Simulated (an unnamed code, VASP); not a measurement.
# Cross-check of MgO between VASP and the unnamed code

Wanted: the spread between two codes on one cell, functional and k mesh. The cell is taken from a series of runs on this material, whose earlier steps may have relaxed, scaled, displaced or heated it; both programs get it as it stands.

Program: the unnamed code. Level of theory: plane waves, with VASP 6.6.1 beside it; PBEsol. Results are calculated unless marked as measured.

## Step 1: Starting point

The structure is hexagonal, space group P6_3mc (No. 186). The conventional cell has a = 3.303 Å, b = 3.303 Å, c = 5.020 Å, α = 90.00°, β = 90.00°, γ = 120.00°. Mg has 4 O at 1.98 to 1.99 Å nearest. O has 4 Mg at 1.98 to 1.99 Å nearest. Farther neighbours and most contacts between anions are not listed.

## Step 2: unnamed code: zone-centre phonons, PBEsol

The unnamed code runs on its PAW soft_1 files.

Second derivatives magnify differences that forces hide, and they need a tight electronic threshold.

Input file input.yaml:

```yaml
crystal:
  lattice:
    - [3.3032685815, 0.0, 0.0]
    - [-1.6516342908, 2.8607145071, 0.0]
    - [0.0, 0.0, 5.0201178045]
  atoms:
    - { symbol: Mg, position: [0.3333333333, 0.6666666667, 0.0037098154] }
    - { symbol: Mg, position: [0.6666666667, 0.3333333333, 0.5037098154] }
    - { symbol: O, position: [0.3333333333, 0.6666666667, 0.4008901846] }
    - { symbol: O, position: [0.6666666667, 0.3333333333, 0.9008901846] }
kpoints:
  mp_grid: { grid: [9, 9, 6] }
hamiltonian:
  xc: pbesol
  pseudopotentials: { kind: paw, paw: { folder: soft_1 }, xc_functional: pbe }
scf:
  occupations: { method: fixed }
output:
  eigenvalues: true
phonons:
  method: dfpt
  dielectric: true
  rigid_motions: translations
```

Run with:

```bash
dft run input.yaml --threads 4 --pin off --max-ram 16384MiB --backend cpu --events-out ev --progress --plain --runs-dir out
```

Numbers of over 12 decimals in the logs are rounded to 6 here.

What it wrote:

```text
Engine: dft, aarch64-unknown-linux-gnu
Pseudopotentials: kind: paw
Pseudopotential: Mg, paw, valence charge 10, recommended cutoff 420 eV (normal), soft_1/Mg.paw
Pseudopotential: O, paw, valence charge 6, recommended cutoff 420 eV (normal), soft_1/O.paw
Functional definition: PBEsol
  exchange = pbesol_x
  correlation = pbesol_c
Crystal: 4 atoms, lattice volume = 47.439 Å³
Basis set: ecut = 420 eV, 929 PW (Γ), exchange–correlation on 48×48×72 points (8 copies of the dense FFT grid, shifted against one another)
Bands: 20, of which v1, the nominal top of the filled ones, is band 16 counted from 1 (15 counted from 0)
Symmetry: 12 space group operations
k-points: 140 of 486 (irreducible under 2 space group operations, time reversal used)
Non-local potential: Mg, projectors of the file, l = 0: 3, l = 1: 2, l = 2: 1
Non-local potential: O, projectors of the file, l = 0: 2, l = 1: 2, l = 2: 1
PAW form: soft (Blöchl's): semilocal exchange-correlation on the pseudo side does not see the compensation charge
PAW frozen core: Mg, regenerated for the run's functional, and the local potential with it (the file was generated under x = pbe(κ = 0.804, μ = 0.219515), c = pbe(β = 0.066725))
PAW frozen core: O, regenerated for the run's functional, and the local potential with it (the file was generated under x = pbe(κ = 0.804, μ = 0.219515), c = pbe(β = 0.066725))
PAW one-centre angular grid: Mg, 110 points (default); XC on 64 Gauss nodes
PAW one-centre angular grid: O, 110 points (default); XC on 64 Gauss nodes
Initial density: superposition of atomic densities (chi_scale 0.1, normalization cell, long waves kept (reshape's long-wave potential 0.00 eV rms))
Initial wavefunctions: pseudopotential atomic-orbital guess
Functional: x = pbesol(κ = 0.804, μ = 0.123457), c = pbesol(β = 0.046)
SCF iter   1: F=—  HF=-4951.596445 eV  |F-HF|=—  |Δ(HF+E_count)|=         —  Δρ=6.73e-2  dr2=1.65e0  ethr=3.10e-3  ⟨swp⟩=4.8  Hψ=12703  notcnv=0  defer=280
preconditioner: auto → Resta (q_TF=auto, 2.555 Å⁻¹)  ε∞=3.3  [insulator: Δε(μ)=3.493 eV  Ē_g=14.155 eV  n_scr=22 (ndim 8)  ℏωp=21.6 eV  f_vac=0.000  ε∞_Penn≈3.3]
SCF iter   2: F=—  HF=-4951.319820 eV  |F-HF|=—  |Δ(HF+E_count)|=   2.77e-1  Δρ=3.55e-2  dr2=5.20e-1  ethr=3.10e-3  ⟨swp⟩=3.0  Hψ=5644  notcnv=0  defer=257
SCF iter   3: F=—  HF=-4951.282455 eV  |F-HF|=—  |Δ(HF+E_count)|=   3.74e-2  Δρ=7.00e-3  dr2=3.37e-2  ethr=1.62e-3  ⟨swp⟩=3.0  Hψ=4921  notcnv=0  defer=264
SCF iter   4: F=—  HF=-4951.282793 eV  |F-HF|=—  |Δ(HF+E_count)|=   3.39e-4  Δρ=4.43e-3  dr2=6.33e-3  ethr=1.05e-4  ⟨swp⟩=2.0  Hψ=4168  notcnv=0  defer=280
SCF iter   5: F=—  HF=-4951.281934 eV  |F-HF|=—  |Δ(HF+E_count)|=   8.60e-4  Δρ=1.08e-3  dr2=3.78e-4  ethr=1.98e-5  ⟨swp⟩=2.0  Hψ=4118  notcnv=0  defer=280
SCF iter   6: F=—  HF=-4951.282399 eV  |F-HF|=—  |Δ(HF+E_count)|=   4.66e-4  Δρ=1.17e-4  dr2=6.04e-6  ethr=1.18e-6  ⟨swp⟩=2.0  Hψ=3920  notcnv=0  defer=280
SCF iter   7: F=—  HF=-4951.282412 eV  |F-HF|=—  |Δ(HF+E_count)|=   1.25e-5  Δρ=1.88e-5  dr2=1.61e-7  ethr=1.89e-8  ⟨swp⟩=2.2  Hψ=3994  notcnv=0  defer=2
SCF iter   8: F=—  HF=-4951.282411 eV  |F-HF|=—  |Δ(HF+E_count)|=   7.97e-7  Δρ=3.67e-6  dr2=5.16e-9  ethr=5.04e-10  ⟨swp⟩=2.1  Hψ=3900  notcnv=0
SCF iter   9: F=—  HF=-4951.282411 eV  |F-HF|=—  |Δ(HF+E_count)|=   2.75e-9  Δρ=5.74e-7  dr2=1.23e-10  ethr=1.61e-11  ⟨swp⟩=2.7  Hψ=4680  notcnv=0
SCF iter  10: F=-4951.282411 eV  HF=-4951.282411 eV  |F-HF|=0.00e0  |Δ(HF+E_count)|=  7.37e-11  Δρ=8.31e-8  dr2=2.98e-12  ethr=1.00e-12  ⟨swp⟩=7.3  Hψ=15412  notcnv=0
SCF 1 converged in 10 iterations: F = -4951.282411 eV  dr2 = 2.98e-12
  greatest PAW one-centre occupation: 1.000 electrons in one spin orbital (limit 2), on the Mg atom at site 0 (counted from 0), in its partial waves of l = 0
NSCF: frozen V_eff on 4 k-points
DFPT response loops at Γ: preconditioner auto → Resta (q_TF=auto, 2.555 Å⁻¹)  ε∞=4.2 (no band partly filled); β = 1.00, the filter's whole step (`scf.mixing.beta` (0.50) is not read by the response loops at its default; to damp them type it under 1.00, their step now; it binds the ground state too); Broyden in place of MSR1
── the response to a field inside a basis, on 10×10×6 k-points: an SCF that follows is theirs, and a resumed run solves both again ──
Bands: 17, of which v1, the nominal top of the filled ones, is band 16 counted from 1 (15 counted from 0)
k-points: 90 of 600 (irreducible under 4 space group operations, time reversal used)
Initial density: handed on by an earlier stage of this run
Initial wavefunctions: pseudopotential atomic-orbital guess (no wavefunctions were taken with the density)
Eigensolver: Dense (90 Hₖ)
SCF iter   1: F=—  HF=-4951.281279 eV  |F-HF|=—  |Δ(HF+E_count)|=         —  Δρ=3.60e-4  dr2=1.06e-5  ethr=1.00e-1
preconditioner: auto → Resta (q_TF=auto, 2.555 Å⁻¹)  ε∞=4.4  [insulator: Δε(μ)=3.691 eV  Ē_g=11.681 eV  n_scr=22 (ndim 8)  ℏωp=21.6 eV  f_vac=0.031  ε∞_Penn≈4.4]
SCF iter   2: F=—  HF=-4951.281281 eV  |F-HF|=—  |Δ(HF+E_count)|=   1.41e-6  Δρ=1.59e-4  dr2=2.92e-6  ethr=3.32e-8
SCF iter   3: F=—  HF=-4951.281282 eV  |F-HF|=—  |Δ(HF+E_count)|=   8.19e-7  Δρ=6.20e-5  dr2=3.09e-7  ethr=9.13e-9
SCF iter   4: F=-4951.281282 eV  HF=-4951.281282 eV  |F-HF|=9.11e-10  |Δ(HF+E_count)|=   1.14e-7  Δρ=2.10e-6  dr2=1.00e-9  ethr=9.64e-10
SCF 1 converged in 4 iterations: F = -4951.281282 eV  dr2 = 1.00e-9
  greatest PAW one-centre occupation: 1.000 electrons in one spin orbital (limit 2), on the Mg atom at site 1 (counted from 0), in its partial waves of l = 0
DFPT response loops at Γ: preconditioner auto → none (the input reference at scf.mixing.eps_inf says where Resta's filter doesn't serve); β = 0.50; Broyden in place of MSR1
SCF converged after 10 iterations
Free energy (F): -4951.282411 eV
Harris-Foulkes:  -4951.282411 eV  (|F-HF|=0.00e0)
Internal energy: -4951.282411 eV  (E = F + TS)
E sigma→0 (E₀):  -4951.282411 eV
Fermi energy:    4.806007 eV
--- Per-component energies (eV) ---
  E_band       = -671.500350
  E_kinetic    = 482.360408
  E_local      = -3914.482027  (includes V_loc(G=0)·N_el)
  E_nonlocal   = 495.735974
  E_hartree    = 1343.299621
  E_xc         = -197.093085
  E_vxc        = -253.747493  (∫ρ·V_xc dr)
  E_paw        = -892.118233  (= ΣΔE_a)
  E_vpaw       = -167.967763  (= ΣTr[D̂ρ^β])
  E_aug_tail   = 0.001337  (compensation charges beyond the density's cutoff)
  E_ewald      = -2269.174707
  E_core_change = 0.188300  (= ΣΔE_core)
  E_smearing   = -0.000000  (= −TS)
  E_closure    = -0.000000  (closes the sum)
  Σ components = -4951.282411   (vs F -4951.282411, Δ=0.00e0)
--- Band table (eV; the first three rows and the last of 140) ---
  k-point 0: bands = [... 12 lower, 4.0805, 4.4054, 4.4054, 4.8060, 8.1656, 13.2006, 14.9574, 18.8469]
  k-point 1: bands = [... 12 lower, 4.1014, 4.3827, 4.3827, 4.4088, 8.6103, 12.7066, 15.4750, 18.8619]
  k-point 2: bands = [... 12 lower, 4.1592, 4.1592, 4.3213, 4.3213, 9.5718, 11.7540, 16.5303, 18.9867]
  k-point 139: bands = [... 12 lower, 3.4094, 3.4094, 4.2948, 4.2948, 12.3305, 12.3305, 15.4417, 15.4417]
--- Phonons (Γ-DFPT): 4 representative perturbations + reference, on 140 of 486 k-points (Σ response iterations 14) ---
  k mesh reduced under 2 symmetry operations, with k and −k counted as one. Each operation leaves every solved perturbation unchanged. A smaller set is not considered because the run solves the response to a homogeneous field
  ASR residual: 7.836e-5 → 0.000e0 eV/Å²; symmetrization residual: 2.730e-5 eV/Å²
  ASR residual per site (eV/Å²): 3.18e-5 3.18e-5 7.84e-5 7.84e-5
  Γ frequencies (cm⁻¹): 0.00 0.00 0.00 190.84 190.84 429.97 431.17 516.87 516.87 517.10 519.75 519.75
  ε∞ (high-frequency dielectric tensor):
        3.025434     0.000000     0.000000
        0.000000     3.025434     0.000000
        0.000000     0.000000     3.135837
  ε⁰ (static dielectric tensor: ions relaxed, cell fixed):
        5.596437     0.000000     0.000000
        0.000000     5.596437     0.000000
        0.000000     0.000000     7.330365
  ε⁰ − ε∞ (ionic part):
        2.571002     0.000000     0.000000
        0.000000     2.571002     0.000000
        0.000000     0.000000     4.194528
  softest optical mode at Γ: 190.84 cm⁻¹; the repairs (sum rule, projections) moved no ω² at Γ by more than (2.63 cm⁻¹)²
  Born effective charges Z* (e; rows j = field, columns β = displacement):
    site 0:
         1.79724    0.00000   -0.00000
         0.00000    1.79724   -0.00000
         0.00000   -0.00000    1.90438
    site 1:
         1.79724    0.00000   -0.00000
         0.00000    1.79724   -0.00000
         0.00000   -0.00000    1.90438
    site 2:
        -1.79724   -0.00000    0.00000
        -0.00000   -1.79724    0.00000
        -0.00000    0.00000   -1.90438
    site 3:
        -1.79724   -0.00000    0.00000
        -0.00000   -1.79724    0.00000
        -0.00000   -0.00000   -1.90438
  Z* charge neutrality: 1.582e-3 e pre-enforcement
  solved inside a basis spanned on kpoints, on 10×10×6 k-points, its susceptibility summed on 14×14×8: ε∞ is read to err by 7.1e-3, Z* by 1.1e-2 e (field_mesh: kpoints solves on kpoints); Z* is corrected for what the basis lacks
  optical modes at Γ without the LO–TO term, one row a degenerate level:
      ω (cm⁻¹)  modes    IR ((D/Å)²/amu)
        190.84      2             0.0000
        429.97      1             0.0000
        431.17      1            17.3445
[...]
optical modes at Γ + LO–TO along q̂ = [1.0000, 0.0000, 0.0000]:
      ω (cm⁻¹)  modes    IR ((D/Å)²/amu)
[...]
optical modes at Γ + LO–TO along q̂ = [0.0000, 1.0000, 0.0000]:
      ω (cm⁻¹)  modes    IR ((D/Å)²/amu)
[...]
519.75      1            15.4477
        706.90      1            15.4477
  optical modes at Γ + LO–TO along q̂ = [0.0000, 0.0000, 1.0000]:
      ω (cm⁻¹)  modes    IR ((D/Å)²/amu)
        190.84      2             0.0000
        429.97      1             0.0000
        516.87      2             0.0000
        517.10      1             0.0000
        519.75      2            30.8954
        659.23      1            17.3445
```

It took 42 s on 4 threads of Arm Neoverse V1, shared host; peak memory 0.88 GiB.

[end of part 1 of 3]

[Lines on the potential files, build, host, timing and source positions are cut from VASP's logs without a mark.]

[Logs are printed without paths, hosts, clocks, repeated set-up lines and the standing remarks that a program may print on its own settings, such as how far it seeks lower states.]

[Hosts, paths, dates, database ids (printed as entryN), source tags and the programs' standing remarks are cut or masked in the printed files.]

[VASP runs that did not converge can be left out without a line of their own.]
